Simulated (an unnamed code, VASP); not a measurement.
# Zn3P2 (P4_2/nmc) in two plane-wave programs

One calculation is typed for both programs; each brings its own data sets. How far apart do they land? Of the first pair: The structure shown is the start of the unnamed-code relaxation below; VASP solves that cell, so the two are compared at the walk's first step.

Method: plane waves, with VASP 6.6.1 beside it; PBEsol, in the unnamed code.

## (1) The starting structure

Symmetry: P4_2/nmc, No. 137, tetragonal system. Conventional cell: a = 8.036 Å, b = 8.036 Å, c = 11.320 Å, α = 90.00°, β = 90.00°, γ = 90.00°. Nearest to Zn lie 4 P at 2.36 to 2.76 Å. Zn has 4 P at 2.35 to 2.76 Å nearest. Nearest to Zn lie 4 P at 2.32 to 2.59 Å. Nearest to P lie 6 Zn at 2.32 to 2.76 Å. Nearest to P lie 6 Zn at 2.38 to 2.59 Å. Farther neighbours are not listed.

## (2) the unnamed code: relaxation, PBEsol

The unnamed code runs on its default PAW (the set named soft_2) files.

The two programs are compared at the cell with which this relaxation starts, whose forces are those of its first step.

File input.yaml:

```yaml
crystal:
  lattice:
    - [8.0363592, 0.0, 0.0]
    - [0.0, 8.0363592, 0.0]
    - [0.0, 0.0, 11.3200292]
  atoms:
    - { symbol: Zn, position: [0.5, 0.71750844, 0.6064738] }
    - { symbol: Zn, position: [0.78249156, 0.0, 0.1064738] }
    - { symbol: Zn, position: [0.21750844, 0.0, 0.1064738] }
    - { symbol: Zn, position: [0.0, 0.78249156, 0.8935262] }
    - { symbol: Zn, position: [0.0, 0.21750844, 0.8935262] }
    - { symbol: Zn, position: [0.5, 0.28249156, 0.6064738] }
    - { symbol: Zn, position: [0.71750844, 0.5, 0.3935262] }
    - { symbol: Zn, position: [0.28249156, 0.5, 0.3935262] }
    - { symbol: Zn, position: [0.5, 0.78258463, 0.88497068] }
    - { symbol: Zn, position: [0.71741537, 0.0, 0.38497068] }
    - { symbol: Zn, position: [0.28258463, 0.0, 0.38497068] }
    - { symbol: Zn, position: [0.0, 0.71741537, 0.61502932] }
    - { symbol: Zn, position: [0.0, 0.28258463, 0.61502932] }
    - { symbol: Zn, position: [0.5, 0.21741537, 0.88497068] }
    - { symbol: Zn, position: [0.78258463, 0.5, 0.11502932] }
    - { symbol: Zn, position: [0.21741537, 0.5, 0.11502932] }
    - { symbol: Zn, position: [0.5, 0.74673638, 0.14755491] }
    - { symbol: Zn, position: [0.75326362, 0.0, 0.64755491] }
    - { symbol: Zn, position: [0.24673638, 0.0, 0.64755491] }
    - { symbol: Zn, position: [0.0, 0.75326362, 0.35244509] }
    - { symbol: Zn, position: [0.0, 0.24673638, 0.35244509] }
    - { symbol: Zn, position: [0.5, 0.25326362, 0.14755491] }
    - { symbol: Zn, position: [0.74673638, 0.5, 0.85244509] }
    - { symbol: Zn, position: [0.25326362, 0.5, 0.85244509] }
    - { symbol: P, position: [0.5, 0.5, 0.74613197] }
    - { symbol: P, position: [0.0, 0.0, 0.24613197] }
    - { symbol: P, position: [0.0, 0.0, 0.75386803] }
    - { symbol: P, position: [0.5, 0.5, 0.25386803] }
    - { symbol: P, position: [0.5, 0.0, 0.74574359] }
    - { symbol: P, position: [0.5, 0.0, 0.24574359] }
    - { symbol: P, position: [0.0, 0.5, 0.75425641] }
    - { symbol: P, position: [0.0, 0.5, 0.25425641] }
    - { symbol: P, position: [0.75414409, 0.75414409, 0.5] }
    - { symbol: P, position: [0.74585591, 0.25414409, 0.0] }
    - { symbol: P, position: [0.25414409, 0.74585591, 0.0] }
    - { symbol: P, position: [0.24585591, 0.24585591, 0.5] }
    - { symbol: P, position: [0.74585591, 0.74585591, 0.0] }
    - { symbol: P, position: [0.75414409, 0.24585591, 0.5] }
    - { symbol: P, position: [0.24585591, 0.75414409, 0.5] }
    - { symbol: P, position: [0.25414409, 0.25414409, 0.0] }
basis:
  ecutwfc: 420
  xc_grid: 2
hamiltonian:
  xc: pbesol
kpoints:
  mp_grid: { grid: [4, 4, 3] }
scf:
  occupations: { method: fermi_dirac, width: 0.01 }
  max_iter: 150
output:
  forces: true
  stress: true
relax:
  f_tol: 0.01
  max_steps: 60
  cell: {}
checkpoint:
  write: "../pbesol.run"
  compress: false
  write_wavefunctions: false
  write_every: 100000
```

Command:

```sh
$ dft run input.yaml --threads 4 --pin off --max-ram 6594MiB --backend cpu --events-out ev --progress --plain --runs-dir out
```

Numbers of over 12 decimals in the logs are rounded to 6 here.

The log of the run:

```text
Engine: dft, x86_64-unknown-linux-gnu
Pseudopotentials: kind: paw
Pseudopotential: Zn, paw, valence charge 12, recommended cutoff 420 eV (normal), Zn.paw
Pseudopotential: P, paw, valence charge 5, recommended cutoff 420 eV (normal), P.paw
Functional definition: PBEsol
  exchange = pbesol_x
  correlation = pbesol_c
Crystal: 40 atoms, lattice volume = 731.082 Å³
Basis set: ecut = 420 eV, 14269 PW (Γ), exchange–correlation on 108×108×160 points (8 copies of the dense FFT grid, shifted against one another)
Bands: 224, of which v1, the nominal top of the filled ones, is band 184 counted from 1 (183 counted from 0)
Symmetry: 16 space group operations
Space group: P42/nmc (ITA 137), of the structure as read, at distance tolerance 9.0e-5 Å
k-points: 12 of 48
Non-local potential: Zn, projectors of the file, l = 0: 2, l = 1: 2, l = 2: 3, l = 3: 1
Non-local potential: P, projectors of the file, l = 0: 2, l = 1: 2, l = 2: 2
PAW form: soft (Blöchl's): semilocal exchange-correlation on the pseudo side does not see the compensation charge
PAW frozen core: Zn, regenerated for the run's functional, and the local potential with it (the file was generated under x = pbe(κ = 0.804, μ = 0.219515), c = pbe(β = 0.066725))
PAW frozen core: P, regenerated for the run's functional, and the local potential with it (the file was generated under x = pbe(κ = 0.804, μ = 0.219515), c = pbe(β = 0.066725))
PAW one-centre angular grid: Zn, 590 points (default); XC on 64 Gauss nodes
PAW one-centre angular grid: P, 110 points (default); XC on 64 Gauss nodes
Initial density: superposition of atomic densities (neutral atoms: chi_scale 0, normalization atom), corrected by the library's trained network
Initial wavefunctions: pseudopotential atomic-orbital guess
Functional: x = pbesol(κ = 0.804, μ = 0.123457), c = pbesol(β = 0.046)
SCF iter   1: F=—  HF=-90589.131437 eV  |F-HF|=—  |Δ(HF+E_count)|=         —  Δρ=4.84e-3  dr2=2.05e-1  ethr=1.77e-3  ⟨swp⟩=9.6  Hψ=14402  notcnv=0  defer=224
preconditioner: auto → Resta (q_TF=auto, 2.433 Å⁻¹)  ε∞=8.4  [insulator: Δε(μ)=0.219 eV  Ē_g=9.687 eV  σ=0.010 eV  W_gap=1.00  n_scr=180 (ndim 8)  ℏωp=26.3 eV  f_vac=0.026  D(μ)=0.00/eV (n_scr^D=0)  ε∞_Penn≈8.4]
SCF iter   2: F=—  HF=-90589.080203 eV  |F-HF|=—  |Δ(HF+E_count)|=   5.12e-2  Δρ=1.89e-3  dr2=5.41e-2  ethr=5.58e-5  ⟨swp⟩=3.0  Hψ=4997  notcnv=0  defer=405
SCF iter   3: F=—  HF=-90589.071534 eV  |F-HF|=—  |Δ(HF+E_count)|=   8.67e-3  Δρ=1.56e-3  dr2=1.69e-2  ethr=1.47e-5  ⟨swp⟩=2.8  Hψ=4602  notcnv=0  defer=405
SCF iter   4: F=—  HF=-90589.066949 eV  |F-HF|=—  |Δ(HF+E_count)|=   4.59e-3  Δρ=4.33e-4  dr2=2.02e-3  ethr=4.58e-6  ⟨swp⟩=2.0  Hψ=4374  notcnv=0  defer=405
SCF iter   5: F=—  HF=-90589.067894 eV  |F-HF|=—  |Δ(HF+E_count)|=   9.46e-4  Δρ=1.19e-4  dr2=9.21e-5  ethr=5.48e-7  ⟨swp⟩=2.0  Hψ=4539  notcnv=0  defer=405
SCF iter   6: F=—  HF=-90589.068267 eV  |F-HF|=—  |Δ(HF+E_count)|=   3.73e-4  Δρ=1.24e-4  dr2=7.02e-5  ethr=2.50e-8  ⟨swp⟩=2.0  Hψ=4491  notcnv=0  defer=405
SCF iter   7: F=—  HF=-90589.068233 eV  |F-HF|=—  |Δ(HF+E_count)|=   3.48e-5  Δρ=2.18e-5  dr2=3.19e-6  ethr=1.91e-8  ⟨swp⟩=2.0  Hψ=4308  notcnv=0  defer=405
SCF iter   8: F=—  HF=-90589.068234 eV  |F-HF|=—  |Δ(HF+E_count)|=   1.01e-6  Δρ=6.99e-6  dr2=4.19e-7  ethr=8.66e-10  ⟨swp⟩=2.2  Hψ=4317  notcnv=0  defer=405
SCF iter   9: F=-90589.068234 eV  HF=-90589.068234 eV  |F-HF|=1.05e-9  |Δ(HF+E_count)|=   1.97e-7  Δρ=1.51e-6  dr2=2.81e-8  ethr=2.72e-11  ⟨swp⟩=4.2  Hψ=9372  notcnv=0
SCF 1 converged in 9 iterations: F = -90589.068234 eV  dr2 = 2.81e-8
  greatest PAW one-centre occupation: 0.983 electrons in one spin orbital (limit 2), on the Zn atom at site 6 (counted from 0), in its partial waves of l = 2
relax step   1: F+E_penalty+E_count = -90589.06823384 eV  Δ(F+E_penalty+E_count) = +0.000e0 eV  max|allowed force component| = 3.791e-2 eV/Å  Δτ_max = 0.0000 Å  P = -1.412 GPa  Ω = 731.082 Å³  (9 SCF iters, dr2 threshold 1.00e-7 eV, accepted)
Crystal: 40 atoms, lattice volume = 720.810 Å³
Basis set: ecut = 420 eV, 14133 PW (Γ), exchange–correlation on 108×108×160 points (8 copies of the dense FFT grid, shifted against one another)
Initial density: handed on by an earlier stage of this run
Initial wavefunctions: those handed on with the density
iter 1 solved again at ethr=2.28e-6 eV; its pass at ethr=3.10e-3 eV (dr2=8.37e-3 eV) is discarded
SCF iter   1: F=—  HF=-90589.143303 eV  |F-HF|=—  |Δ(HF+E_count)|=         —  Δρ=1.13e-3  dr2=8.10e-3  ethr=2.28e-6  ⟨swp⟩=8.1  Hψ=14436  notcnv=0  defer=1
preconditioner: auto → Resta (q_TF=auto, 2.439 Å⁻¹)  ε∞=8.4  [insulator: Δε(μ)=0.269 eV  Ē_g=9.759 eV  σ=0.010 eV  W_gap=1.00  n_scr=180 (ndim 8)  ℏωp=26.5 eV  f_vac=0.015  D(μ)=0.00/eV (n_scr^D=0)  ε∞_Penn≈8.4]
[...]
preconditioner: auto → Resta (q_TF=auto, 2.442 Å⁻¹)  ε∞=8.4  [insulator: Δε(μ)=0.248 eV  Ē_g=9.805 eV  σ=0.010 eV  W_gap=1.00  n_scr=180 (ndim 8)  ℏωp=26.6 eV  f_vac=0.016  D(μ)=0.00/eV (n_scr^D=0)  ε∞_Penn≈8.4]
SCF iter   2: F=—  HF=-90589.155543 eV  |F-HF|=—  |Δ(HF+E_count)|=   3.13e-4  Δρ=4.97e-5  dr2=8.69e-6  ethr=5.15e-10  ⟨swp⟩=2.3  Hψ=5230  notcnv=0  defer=1
[...]
basis re-selected at this cell: Δ(F+E_penalty+E_count) = +7.438e-3 eV, ΔP = -0.003 GPa vs the last step (what re-selecting the basis moved, of the pressure what is left beyond the Pulay correction that the steps carried, after the strain that the cell walked since its last selection, with what the two solves' SCF thresholds leave and, on support functions, any second-order correction that the steps lacked; it is no m [...]
SCF converged after 7 iterations
Free energy (F): -90589.155542 eV
Harris-Foulkes:  -90589.155542 eV  (|F-HF|=2.91e-11)
Internal energy: -90589.155542 eV  (E = F + TS)
E sigma→0 (E₀):  -90589.155542 eV
Entropy (-TS):   -0.000000 eV (-0.000 meV/atom)
Fermi energy:    8.269830 eV
--- Per-component energies (eV) ---
  E_band       = 565.997463
  E_kinetic    = 4281.014170
  E_local      = -45326.814771  (includes V_loc(G=0)·N_el)
  E_nonlocal   = 15272.307948
  E_hartree    = 19073.766364
  E_xc         = -4246.103586
  E_vxc        = -2248.360564  (∫ρ·V_xc dr)
  E_paw        = -51806.747600  (= ΣΔE_a)
  E_vpaw       = -9559.674219  (= ΣTr[D̂ρ^β])
  E_aug_tail   = -0.008715  (compensation charges beyond the density's cutoff)
  E_ewald      = -27856.443408
  E_core_change = 19.874055  (= ΣΔE_core)
  E_smearing   = -0.000000  (= −TS)
  E_closure    = -0.000000  (closes the sum)
  Σ components = -90589.155542   (vs F -90589.155542, Δ=0.00e0)
--- Forces (eV/Å), atoms counted from 1 ---
  atom   1  Zn     0.00000000    -0.00190867     0.00486320
  atom   2  Zn     0.00190867     0.00000000     0.00486320
  atom   3  Zn    -0.00190867     0.00000000     0.00486320
  atom   4  Zn    -0.00000000     0.00190867    -0.00486320
  atom   5  Zn    -0.00000000    -0.00190867    -0.00486320
  atom   6  Zn     0.00000000     0.00190867     0.00486320
  atom   7  Zn    -0.00190867    -0.00000000    -0.00486320
  atom   8  Zn     0.00190867    -0.00000000    -0.00486320
  atom   9  Zn    -0.00000000    -0.00304896    -0.00398235
  atom  10  Zn     0.00304896    -0.00000000    -0.00398235
  atom  11  Zn    -0.00304896    -0.00000000    -0.00398235
  atom  12  Zn     0.00000000     0.00304896     0.00398235
  atom  13  Zn     0.00000000    -0.00304896     0.00398235
  atom  14  Zn    -0.00000000     0.00304896    -0.00398235
  atom  15  Zn    -0.00304896     0.00000000     0.00398235
  atom  16  Zn     0.00304896     0.00000000     0.00398235
  atom  17  Zn     0.00000000     0.00484857     0.00400333
  atom  18  Zn    -0.00484857     0.00000000     0.00400333
  atom  19  Zn     0.00484857     0.00000000     0.00400333
  atom  20  Zn    -0.00000000    -0.00484857    -0.00400333
  atom  21  Zn    -0.00000000     0.00484857    -0.00400333
  atom  22  Zn     0.00000000    -0.00484857     0.00400333
  atom  23  Zn     0.00484857    -0.00000000    -0.00400333
  atom  24  Zn    -0.00484857    -0.00000000    -0.00400333
[...]
atom  33  P      0.00115067     0.00115067    -0.00000000
  atom  34  P     -0.00115067     0.00115067     0.00000000
  atom  35  P      0.00115067    -0.00115067    -0.00000000
  atom  36  P     -0.00115067    -0.00115067     0.00000000
  atom  37  P     -0.00115067    -0.00115067     0.00000000
  atom  38  P      0.00115067    -0.00115067    -0.00000000
  atom  39  P     -0.00115067     0.00115067     0.00000000
  atom  40  P      0.00115067     0.00115067     0.00000000
  max |Σ_I F_I| component: 1.09e-16 eV/Å
--- Stress (GPa, compression-positive) ---
        0.002914       0.000000      -0.000000
        0.000000       0.002914       0.000000
       -0.000000       0.000000      -0.009207
  P = ⅓ Tr σ = -0.0011 GPa (-0.011 kbar)
--- Relaxed structure (5 steps of the walk, 5 accepted, 1 SCFs on fresh bases) ---
  F+E_penalty+E_count = -90589.15554212 eV   max|allowed force component| = 4.863e-3 eV/Å   (the final SCF, on the basis selected at the relaxed cell)
  cell:  # Å, volume = 715.4208 Å³
    - [7.977951, 0, 0]
    - [0, 7.977951, 0]
    - [0, 0, 11.240322]
  atoms:
    - { symbol: Zn, position: [0.5, 0.720604, 0.610112] }
    - { symbol: Zn, position: [0.779396, 0, 0.110112] }
    - { symbol: Zn, position: [0.220604, 0, 0.110112] }
    - { symbol: Zn, position: [0, 0.779396, 0.889888] }
    - { symbol: Zn, position: [0, 0.220604, 0.889888] }
    - { symbol: Zn, position: [0.5, 0.279396, 0.610112] }
    - { symbol: Zn, position: [0.720604, 0.5, 0.389888] }
    - { symbol: Zn, position: [0.279396, 0.5, 0.389888] }
    - { symbol: Zn, position: [0.5, 0.779614, 0.884681] }
    - { symbol: Zn, position: [0.720386, 0, 0.384681] }
    - { symbol: Zn, position: [0.279614, 0, 0.384681] }
    - { symbol: Zn, position: [0, 0.720386, 0.615319] }
    - { symbol: Zn, position: [0, 0.279614, 0.615319] }
    - { symbol: Zn, position: [0.5, 0.220386, 0.884681] }
    - { symbol: Zn, position: [0.779614, 0.5, 0.115319] }
    - { symbol: Zn, position: [0.220386, 0.5, 0.115319] }
    - { symbol: Zn, position: [0.5, 0.747533, 0.143999] }
    - { symbol: Zn, position: [0.752467, 0, 0.643999] }
    - { symbol: Zn, position: [0.247533, 0, 0.643999] }
    - { symbol: Zn, position: [0, 0.752467, 0.356001] }
    - { symbol: Zn, position: [0, 0.247533, 0.356001] }
    - { symbol: Zn, position: [0.5, 0.252467, 0.143999] }
    - { symbol: Zn, position: [0.747533, 0.5, 0.856001] }
    - { symbol: Zn, position: [0.252467, 0.5, 0.856001] }
    - { symbol: P, position: [0.5, 0.5, 0.748670] }
    - { symbol: P, position: [0, 0, 0.248670] }
    - { symbol: P, position: [0, 0, 0.751330] }
    - { symbol: P, position: [0.5, 0.5, 0.251330] }
    - { symbol: P, position: [0.5, 0, 0.745607] }
    - { symbol: P, position: [0.5, 0, 0.245607] }
    - { symbol: P, position: [0, 0.5, 0.754393] }
    - { symbol: P, position: [0, 0.5, 0.254393] }
    - { symbol: P, position: [0.752193, 0.752193, 0.5] }
    - { symbol: P, position: [0.747807, 0.252193, 0] }
    - { symbol: P, position: [0.252193, 0.747807, 0] }
    - { symbol: P, position: [0.247807, 0.247807, 0.5] }
    - { symbol: P, position: [0.747807, 0.747807, 0] }
    - { symbol: P, position: [0.752193, 0.247807, 0.5] }
    - { symbol: P, position: [0.247807, 0.752193, 0.5] }
    - { symbol: P, position: [0.252193, 0.252193, 0] }
```

It took 78 s on 4 threads of AMD EPYC 9R45 (Zen 5), shared host; peak memory 4.3 GiB.

## (3) VASP: single point, PBEsol, start cell, pair 1

The same cell, functional, mesh and smearing now go to VASP, with its own data sets.

Lines of VASP's logs that name or quote its potential files are left out.

File INCAR:

```
SYSTEM = Zn3P2
PREC = Accurate
ENCUT = 400
EDIFF = 1E-06
NELM = 120
ISMEAR = -1
SIGMA = 0.01
LREAL = Auto
ALGO = Normal
GGA = PS
NBANDS = 216
LORBIT = 11
LWAVE = .FALSE.
LCHARG = .FALSE.
ISIF = 2
LASPH = .TRUE.
GGA_COMPAT = .FALSE.
EFERMI = MIDGAP
KPAR = 4
```

File POSCAR:

```
Zn3P2
1.0
    8.0363590000      0.0000000000      0.0000000000
    0.0000000000      8.0363590000      0.0000000000
    0.0000000000      0.0000000000     11.3200290000
Zn P
24 16
Direct
    0.5000000622      0.7175084513      0.6064737997
    0.7824916109      0.0000000000      0.1064737997
    0.2175085135      0.0000000000      0.1064737997
    0.0000000622      0.7824915487      0.8935262003
    0.0000000622      0.2175084513      0.8935262003
    0.5000000622      0.2824915487      0.6064737997
    0.7175085135      0.5000000000      0.3935262003
    0.2824916109      0.5000000000      0.3935262003
    0.5000000622      0.7825846257      0.8849706790
    0.7174154365      0.0000000000      0.3849706789
    0.2825846879      0.0000000000      0.3849706789
    0.0000000622      0.7174153743      0.6150293210
    0.0000000622      0.2825846257      0.6150293210
    0.5000000622      0.2174153743      0.8849706790
    0.7825846879      0.5000000000      0.1150293211
    0.2174154365      0.5000000000      0.1150293211
    0.5000000622      0.7467363952      0.1475549002
    0.7532636670      0.0000000000      0.6475549003
    0.2467364574      0.0000000000      0.6475549003
    0.0000000622      0.7532636048      0.3524450998
    0.0000000622      0.2467363952      0.3524450998
    0.5000000622      0.2532636048      0.1475549002
    0.7467364574      0.5000000000      0.8524450997
    0.2532636670      0.5000000000      0.8524450997
    0.5000000622      0.5000000000      0.7461319666
    0.0000000622      0.0000000000      0.2461319666
    0.0000000622      0.0000000000      0.7538680334
    0.5000000622      0.5000000000      0.2538680334
    0.5000000622      0.0000000000      0.7457435842
    0.5000000622      0.0000000000      0.2457435842
    0.0000000622      0.5000000000      0.7542564158
    0.0000000622      0.5000000000      0.2542564158
    0.7541441653      0.7541441031      0.5000000000
    0.7458559591      0.2541441031      0.0000000000
    0.2541441653      0.7458558969      0.0000000000
    0.2458559591      0.2458558969      0.5000000000
    0.7458559591      0.7458558969      0.0000000000
    0.7541441653      0.2458558969      0.5000000000
    0.2458559591      0.7541441031      0.5000000000
    0.2541441653      0.2541441031      0.0000000000
```

File KPOINTS:

```
Automatic mesh
0
Gamma
4 4 3
0 0 0
```

PAW data sets: Zn and P (PBE family, release 64).

Command:

```sh
$ mpirun -np 4 vasp_std
```

The log of the run:

```text
[banner, memory and clock lines left out]
running    4 mpi-ranks, on    1 nodes
[...]
|                                                                             |
|               ----> ADVICE to this user running VASP <----                  |
|                                                                             |
|     You enforced a specific xc type in the INCAR file but a different       |
|     [... a line on the potential file left out ...]
|     I HOPE YOU KNOW WHAT YOU ARE DOING!                                     |
|                                                                             |

 LDA part: xc-table for (Slater+PW92), standard interpolation
 POSCAR, INCAR and KPOINTS ok, starting setup
[...]
entering main loop
       N       E                     dE             d eps       ncg     rms          rms(c)
DAV:   1     0.297578937057E+04    0.29758E+04   -0.13740E+05  5184   0.184E+03
DAV:   2     0.347371230741E+03   -0.26284E+04   -0.25466E+04  5184   0.471E+02
DAV:   3    -0.107558712043E+03   -0.45493E+03   -0.42884E+03  5336   0.174E+02
DAV:   4    -0.145914962794E+03   -0.38356E+02   -0.37556E+02  5880   0.491E+01
[...]
DAV:  35    -0.136737252316E+03    0.11651E-05   -0.42809E-07  2808   0.432E-03    0.768E-02
DAV:  36    -0.136737242218E+03    0.10098E-04   -0.29665E-06  3840   0.380E-02    0.706E-02
DAV:  37    -0.136737242439E+03   -0.22035E-06   -0.93474E-07  2808   0.336E-03
   1 F= -.13673724E+03 E0= -.13673724E+03  d E =-.385886E-07
```

OUTCAR, selected parts (step 3):

```text
  Total       -5.1316076     -5.1316076     -4.9575860      0.0000000      0.0000000     -0.0000000
  in kB      -11.2459934    -11.2459934    -10.8646225      0.0000000      0.0000000     -0.0000000
  external PRESSURE =     -11.1188698 kB  Pullay stress =       0.0000000 kB

 POSITION                                       TOTAL-FORCE (eV/Angst)
 -----------------------------------------------------------------------------------
      4.01818      5.76616      6.86530         0.000000      0.029553      0.020357
      6.28838      0.00000      1.20529        -0.029553      0.000000      0.020357
      1.74798      0.00000      1.20529         0.029553      0.000000      0.020357
      0.00000      6.28838     10.11474         0.000000     -0.029553     -0.020357
      0.00000      1.74798     10.11474         0.000000      0.029553     -0.020357
      4.01818      2.27020      6.86530         0.000000     -0.029553      0.020357
      5.76616      4.01818      4.45473         0.029553      0.000000     -0.020357
      2.27020      4.01818      4.45473        -0.029553      0.000000     -0.020357
      4.01818      6.28913     10.01789         0.000000     -0.041575      0.001120
      5.76541      0.00000      4.35788         0.041575      0.000000      0.001120
      2.27095      0.00000      4.35788        -0.041575      0.000000      0.001120
      0.00000      5.76541      6.96215         0.000000      0.041575     -0.001120
      0.00000      2.27095      6.96215         0.000000     -0.041575     -0.001120
      4.01818      1.74723     10.01789         0.000000      0.041575      0.001120
[...]
-----------------------------------------------------------------------------------
    total drift:                               -0.002628      0.000000      0.000001

  FREE ENERGIE OF THE ION-ELECTRON SYSTEM (eV)
  ---------------------------------------------------
  free  energy   TOTEN  =      -136.7372424388 eV

  energy  without entropy=     -136.7372424003  energy(sigma->0) =     -136.73724242

[... 3 further parts left out ...]
[key lines of the parts left out:]
E-fermi :   3.5717
```

The run ends at a pressure of -1.11 GPa, with forces up to 0.042 eV/Å.

(Part 1 of 2 ends here.)

[Lines on the potential files, build, host, timing and source positions are cut from VASP's logs without a mark.]

[Logs are printed without paths, hosts, clocks, repeated set-up lines and the standing remarks that a program may print on its own settings, such as how far it seeks lower states.]

[Hosts, paths, dates, database ids (printed as entryN), source tags and the programs' standing remarks are cut or masked in the printed files.]

[VASP runs that did not converge can be left out without a line of their own.]
